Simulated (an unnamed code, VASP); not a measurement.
# NiSb (P6_3/mmc): VASP beside the unnamed code, part 2 of 2

Aim: how closely do two programs agree when they are given the same cell, functional and k mesh? The cell is taken from a series of runs on this material, whose earlier steps may have relaxed, scaled, displaced or heated it; both programs get it as it stands.

VASP 6.6.1 and the unnamed code.

So far: Set-up; VASP: relaxation of cell and atoms, r2SCAN.

## (3) the unnamed code: relaxation of cell and atoms, r2SCAN

Level of this step: the unnamed code beside VASP: Kohn-Sham DFT, plane waves, r2SCAN (unnamed code).

The unnamed code runs on its default PAW (the set named soft_2) files.

The same cell, functional, mesh and smearing now go to the unnamed code.

Contents of input.yaml:

```yaml
crystal:
  lattice:
    - [3.9296698, 0.0, 0.0]
    - [-1.9648349, 3.4031938, 0.0]
    - [0.0, 0.0, 5.1161872]
  atoms:
    - { symbol: Ni, position: [0.0, 0.0, 0.0] }
    - { symbol: Ni, position: [0.0, 0.0, 0.5] }
    - { symbol: Sb, position: [0.33333333, 0.66666667, 0.25] }
    - { symbol: Sb, position: [0.66666667, 0.33333333, 0.75] }
basis:
  ecutwfc: 500
  xc_grid: 2
hamiltonian:
  xc: r2scan
kpoints:
  mp_grid: { grid: [11, 11, 8] }
scf:
  occupations: { method: fermi_dirac, width: 0.05 }
  max_iter: 150
output:
  forces: true
  stress: true
relax:
  f_tol: 0.01
  max_steps: 60
  cell: {}
checkpoint:
  write: "../r2scan.run"
  compress: false
  write_wavefunctions: false
  write_every: 100000
```

On the command line:

```
$ dft run input.yaml --threads 1 --pin off --max-ram 2355MiB --backend cpu --events-out ev --progress --plain --runs-dir out
```

Numbers of over 12 decimals in the logs are rounded to 6 here.

The program printed:

```text
Engine: dft, aarch64-unknown-linux-gnu
Pseudopotentials: kind: paw
Pseudopotential: Ni, paw, valence charge 18, recommended cutoff 500 eV (meta_gga), Ni.paw
Pseudopotential: Sb, paw, valence charge 15, recommended cutoff 500 eV (meta_gga), Sb.paw
Functional definition: r2SCAN
  parameter k0 = 0.174
  parameter k1 = 0.065
  parameter a1 = 4.9479
  exchange = r2scan_x(k0 = k0, k1 = k1, a1 = a1)
  correlation = r2scan_c
Crystal: 4 atoms, lattice volume = 68.421 Å³
Basis set: ecut = 500 eV, 1729 PW (Γ), exchange–correlation on 60×60×80 points (8 copies of the dense FFT grid, shifted against one another)
Bands: 40, of which v1, the nominal top of the filled ones, is band 33 counted from 1 (32 counted from 0)
Symmetry: 24 space group operations
Space group: P63/mmc (ITA 194), of the structure as read, at distance tolerance 4.1e-5 Å
k-points: 80 of 968
Non-local potential: Ni, projectors of the file, l = 0: 3, l = 1: 2, l = 2: 3, l = 3: 1
Non-local potential: Sb, projectors of the file, l = 0: 2, l = 1: 2, l = 2: 2, l = 3: 2
PAW form: soft (Blöchl's): semilocal exchange-correlation on the pseudo side does not see the compensation charge
PAW frozen core: Ni, regenerated for the run's functional (the file was generated under x = pbe(κ = 0.804, μ = 0.219515), c = pbe(β = 0.066725))
PAW frozen core: Sb, regenerated for the run's functional (the file was generated under x = pbe(κ = 0.804, μ = 0.219515), c = pbe(β = 0.066725))
PAW one-centre angular grid: Ni, 590 points (default); XC on 160 Gauss nodes
PAW one-centre angular grid: Sb, 590 points (default); XC on 160 Gauss nodes
Initial density: superposition of atomic densities (neutral atoms: chi_scale 0, normalization atom), corrected by the library's trained network
Initial wavefunctions: pseudopotential atomic-orbital guess
Functional: x = r2scan, c = r2scan; τ floored in thin density (d = 2e-4 eV/Å³)
SCF iter   1: F=—  HF=-24689.744230 eV  |F-HF|=—  |Δ(HF+E_count)|=         —  Δρ=2.86e-2  dr2=4.46e-1  dr2_τ=1.03e-1  ethr=1.77e-3  ⟨swp⟩=6.5  Hψ=12843  notcnv=0  defer=8
preconditioner: auto → Kerker (q_TF=auto, 2.712 Å⁻¹)  [metal: Δε(μ)=0.085 eV  Ē_g=18.886 eV  σ=0.050 eV  W_gap=0.40  n_scr=22 (ndim 8)  ℏωp=31.7 eV  f_vac=0.006  D(μ)=1.49/eV (n_scr^D=8)]
SCF iter   2: F=—  HF=-24689.897464 eV  |F-HF|=—  |Δ(HF+E_count)|=   1.53e-1  Δρ=2.59e-2  dr2=2.54e-1  dr2_τ=2.40e-3  ethr=6.76e-4  ⟨swp⟩=2.7  Hψ=5402  notcnv=0  defer=139
SCF iter   3: F=—  HF=-24689.860253 eV  |F-HF|=—  |Δ(HF+E_count)|=   3.72e-2  Δρ=8.25e-3  dr2=3.74e-2  dr2_τ=1.63e-4  ethr=3.84e-4  ⟨swp⟩=2.3  Hψ=4398  notcnv=0  defer=139
SCF iter   4: F=—  HF=-24689.856401 eV  |F-HF|=—  |Δ(HF+E_count)|=   3.85e-3  Δρ=3.00e-3  dr2=2.66e-3  dr2_τ=4.68e-5  ethr=5.67e-5  ⟨swp⟩=2.0  Hψ=4235  notcnv=0  defer=140
SCF iter   5: F=—  HF=-24689.856619 eV  |F-HF|=—  |Δ(HF+E_count)|=   2.18e-4  Δρ=8.59e-4  dr2=2.91e-4  dr2_τ=9.82e-6  ethr=4.03e-6  ⟨swp⟩=2.0  Hψ=5531  notcnv=0  defer=140
SCF iter   6: F=—  HF=-24689.856739 eV  |F-HF|=—  |Δ(HF+E_count)|=   1.20e-4  Δρ=7.93e-4  dr2=2.85e-4  dr2_τ=8.88e-7  ethr=4.41e-7  ⟨swp⟩=2.0  Hψ=4796  notcnv=0  defer=140
SCF iter   7: F=—  HF=-24689.856744 eV  |F-HF|=—  |Δ(HF+E_count)|=   5.87e-6  Δρ=5.91e-4  dr2=1.50e-4  dr2_τ=6.93e-7  ethr=4.32e-7  ⟨swp⟩=1.0  Hψ=3060  notcnv=0  defer=140
SCF iter   8: F=—  HF=-24689.856731 eV  |F-HF|=—  |Δ(HF+E_count)|=   1.30e-5  Δρ=1.72e-4  dr2=1.09e-5  dr2_τ=3.70e-8  ethr=2.27e-7  ⟨swp⟩=1.0  Hψ=3072  notcnv=0  defer=140
SCF iter   9: F=—  HF=-24689.856727 eV  |F-HF|=—  |Δ(HF+E_count)|=   3.96e-6  Δρ=5.80e-5  dr2=1.20e-6  dr2_τ=4.88e-9  ethr=1.66e-8  ⟨swp⟩=2.3  Hψ=3886  notcnv=0  defer=140
SCF iter  10: F=-24689.856727 eV  HF=-24689.856727 eV  |F-HF|=5.89e-9  |Δ(HF+E_count)|=   5.57e-8  Δρ=7.91e-6  dr2=2.21e-8  dr2_τ=2.68e-10  ethr=1.52e-10  ⟨swp⟩=3.8  Hψ=13990  notcnv=0
SCF 1 converged in 10 iterations: F = -24689.856727 eV  dr2 = 2.21e-8
  greatest PAW one-centre occupation: 1.001 electrons in one spin orbital (limit 2), on the Ni atom at site 0 (counted from 0), in its partial waves of l = 1
relax step   1: F+E_penalty+E_count = -24689.85672743 eV  Δ(F+E_penalty+E_count) = +0.000e0 eV  max|allowed force component| = 7.401e-17 eV/Å  Δτ_max = 0.0000 Å  P = +0.121 GPa  Ω = 68.421 Å³  (10 SCF iters, dr2 threshold 1.00e-7 eV, accepted)
[...]
relax step   2: F+E_penalty+E_count = -24689.85674846 eV  Δ(F+E_penalty+E_count) = -2.103e-5 eV  max|allowed force component| = 2.197e-17 eV/Å  Δτ_max = 0.0000 Å  P = -0.012 GPa  Ω = 68.494 Å³  energy of the carried Pulay correction = -3.519e-5 eV  (6 SCF iters, dr2 threshold 1.39e-7 eV, accepted)
[...]
relax step   3: F+E_penalty+E_count = -24689.85678518 eV  Δ(F+E_penalty+E_count) = -3.672e-5 eV  max|allowed force component| = 1.735e-17 eV/Å  Δτ_max = 0.0000 Å  P = -0.011 GPa  Ω = 68.494 Å³  stress off target by 2.75e-2 GPa  SCF on the basis re-selected at this cell (its energy is not comparable with the rows above)  (6 SCF iters)
basis re-selected at this cell: Δ(F+E_penalty+E_count) = -3.672e-5 eV, ΔP = +0.001 GPa vs the last step (what re-selecting the basis moved, of the pressure what is left beyond the Pulay correction that the steps carried, after the strain that the cell walked since its last selection, with what the two solves' SCF thresholds leave and, on support functions, any second-order correction that the steps lacked; it is no m [...]
SCF converged after 6 iterations
Free energy (F): -24689.856785 eV
Harris-Foulkes:  -24689.856785 eV  (|F-HF|=1.46e-11)
Internal energy: -24689.843305 eV  (E = F + TS)
E sigma→0 (E₀):  -24689.850045 eV
Entropy (-TS):   -0.013480 eV (-3.370 meV/atom)
Fermi energy:    15.192883 eV
--- Per-component energies (eV) ---
  E_band       = -932.938001
  E_kinetic    = 985.966710
  E_local      = -11098.641198  (includes V_loc(G=0)·N_el)
  E_nonlocal   = 2020.164885
  E_hartree    = 4865.277632
  E_xc         = -413.358319
  E_vxc        = -441.235121  (∫ρ·V_xc dr)
  E_paw        = -12506.664000  (= ΣΔE_a)
  E_vpaw       = -2160.954249  (= ΣTr[D̂ρ^β])
  E_aug_tail   = 0.000460  (compensation charges beyond the density's cutoff)
  E_vtau       = 31.205933  (kinetic-family band-sum trace: ∫τ·v_τ [+ j·A + Jᵃ·Aᵃ] dr)
  E_ewald      = -8543.001411
  E_core_change = 0.411937  (= ΣΔE_core)
  E_smearing   = -0.013480  (= −TS)
  E_closure    = -0.000000  (closes the sum)
  Σ components = -24689.856785   (vs F -24689.856785, Δ=0.00e0)
--- Forces (eV/Å), atoms counted from 1 ---
  atom   1  Ni    -0.00000000     0.00000000     0.00000000
  atom   2  Ni     0.00000000    -0.00000000     0.00000000
  atom   3  Sb     0.00000000     0.00000000     0.00000000
  atom   4  Sb     0.00000000    -0.00000000     0.00000000
  max |Σ_I F_I| component: 4.63e-18 eV/Å
--- Stress (GPa, compression-positive) ---
       -0.027538      -0.000000      -0.000000
        0.000000      -0.027538      -0.000000
       -0.000000      -0.000000       0.022732
  P = ⅓ Tr σ = -0.0108 GPa (-0.108 kbar)
--- Relaxed structure (2 steps of the walk, 2 accepted, 1 SCFs on fresh bases) ---
  F+E_penalty+E_count = -24689.85678518 eV   max|allowed force component| = 1.735e-17 eV/Å   (the final SCF, on the basis selected at the relaxed cell)
  cell:  # Å, volume = 68.4940 Å³
    - [3.929765, 0.0, 0]
    - [-1.964882, 3.403276, 0]
    - [0, 0, 5.121399]
  atoms:
    - { symbol: Ni, position: [0, 0, 0] }
    - { symbol: Ni, position: [0, 0.0, 0.5] }
    - { symbol: Sb, position: [0.333333, 0.666667, 0.25] }
    - { symbol: Sb, position: [0.666667, 0.333333, 0.750000] }
```

Run time: 2.6 min. Hardware: 1 thread of Arm Neoverse N1, shared host.

In the SCF lines HF is the Harris–Foulkes energy and dr2 the Hartree energy of the density residual, in eV; the loop may stop once dr2 is under the threshold and the program's other checks hold. Hψ counts applications of the Hamiltonian.

## (4) Differences

Known differences besides the potentials themselves: VASP keeps PBE cores, the unnamed code makes them for the functional; the data sets hold 66 valence electrons in the unnamed code (on its default PAW (the set named soft_2) files) and 30 in VASP; the cutoff is 500 eV in the unnamed code and 660 eV in VASP; the unnamed code adds a Pulay correction to the stress that steers its cell, VASP none. Total energies have different zeros and are not compared.

Compared:

```tsv
quantity	unnamed code	VASP	difference
volume (Å³)	68.49	68.46	+0.05 %
edge a after relaxation, in the typed setting (Å)	3.930	3.927	+0.07 %
edge c after relaxation, in the typed setting (Å)	5.121	5.126	-0.09 %
```

## (5) Results

| Item | Value |
| --- | --- |
| difference in edge c after relaxation, in the typed setting (relaxation of cell and atoms, r2SCAN) | -0.094 % |

What this shows: The difference in edge c after relaxation, in the typed setting is -0.094 % (relaxation of cell and atoms, r2SCAN), within the 1.2 % picked in this series as the mark of a large difference, as far as the stopping tolerances let one tell. The data sets hold unlike numbers of valence electrons (66 in the unnamed code and 30 in VASP), so part of the differences may come from the potentials. How closely two codes agree says nothing of how well the functional describes the real material.

[Lines on the potential files, build, host, timing and source positions are cut from VASP's logs without a mark.]

[Logs are printed without paths, hosts, clocks, repeated set-up lines and the standing remarks that a program may print on its own settings, such as how far it seeks lower states.]

[Hosts, paths, dates, database ids (printed as entryN), source tags and the programs' standing remarks are cut or masked in the printed files.]

[VASP runs that did not converge can be left out without a line of their own.]
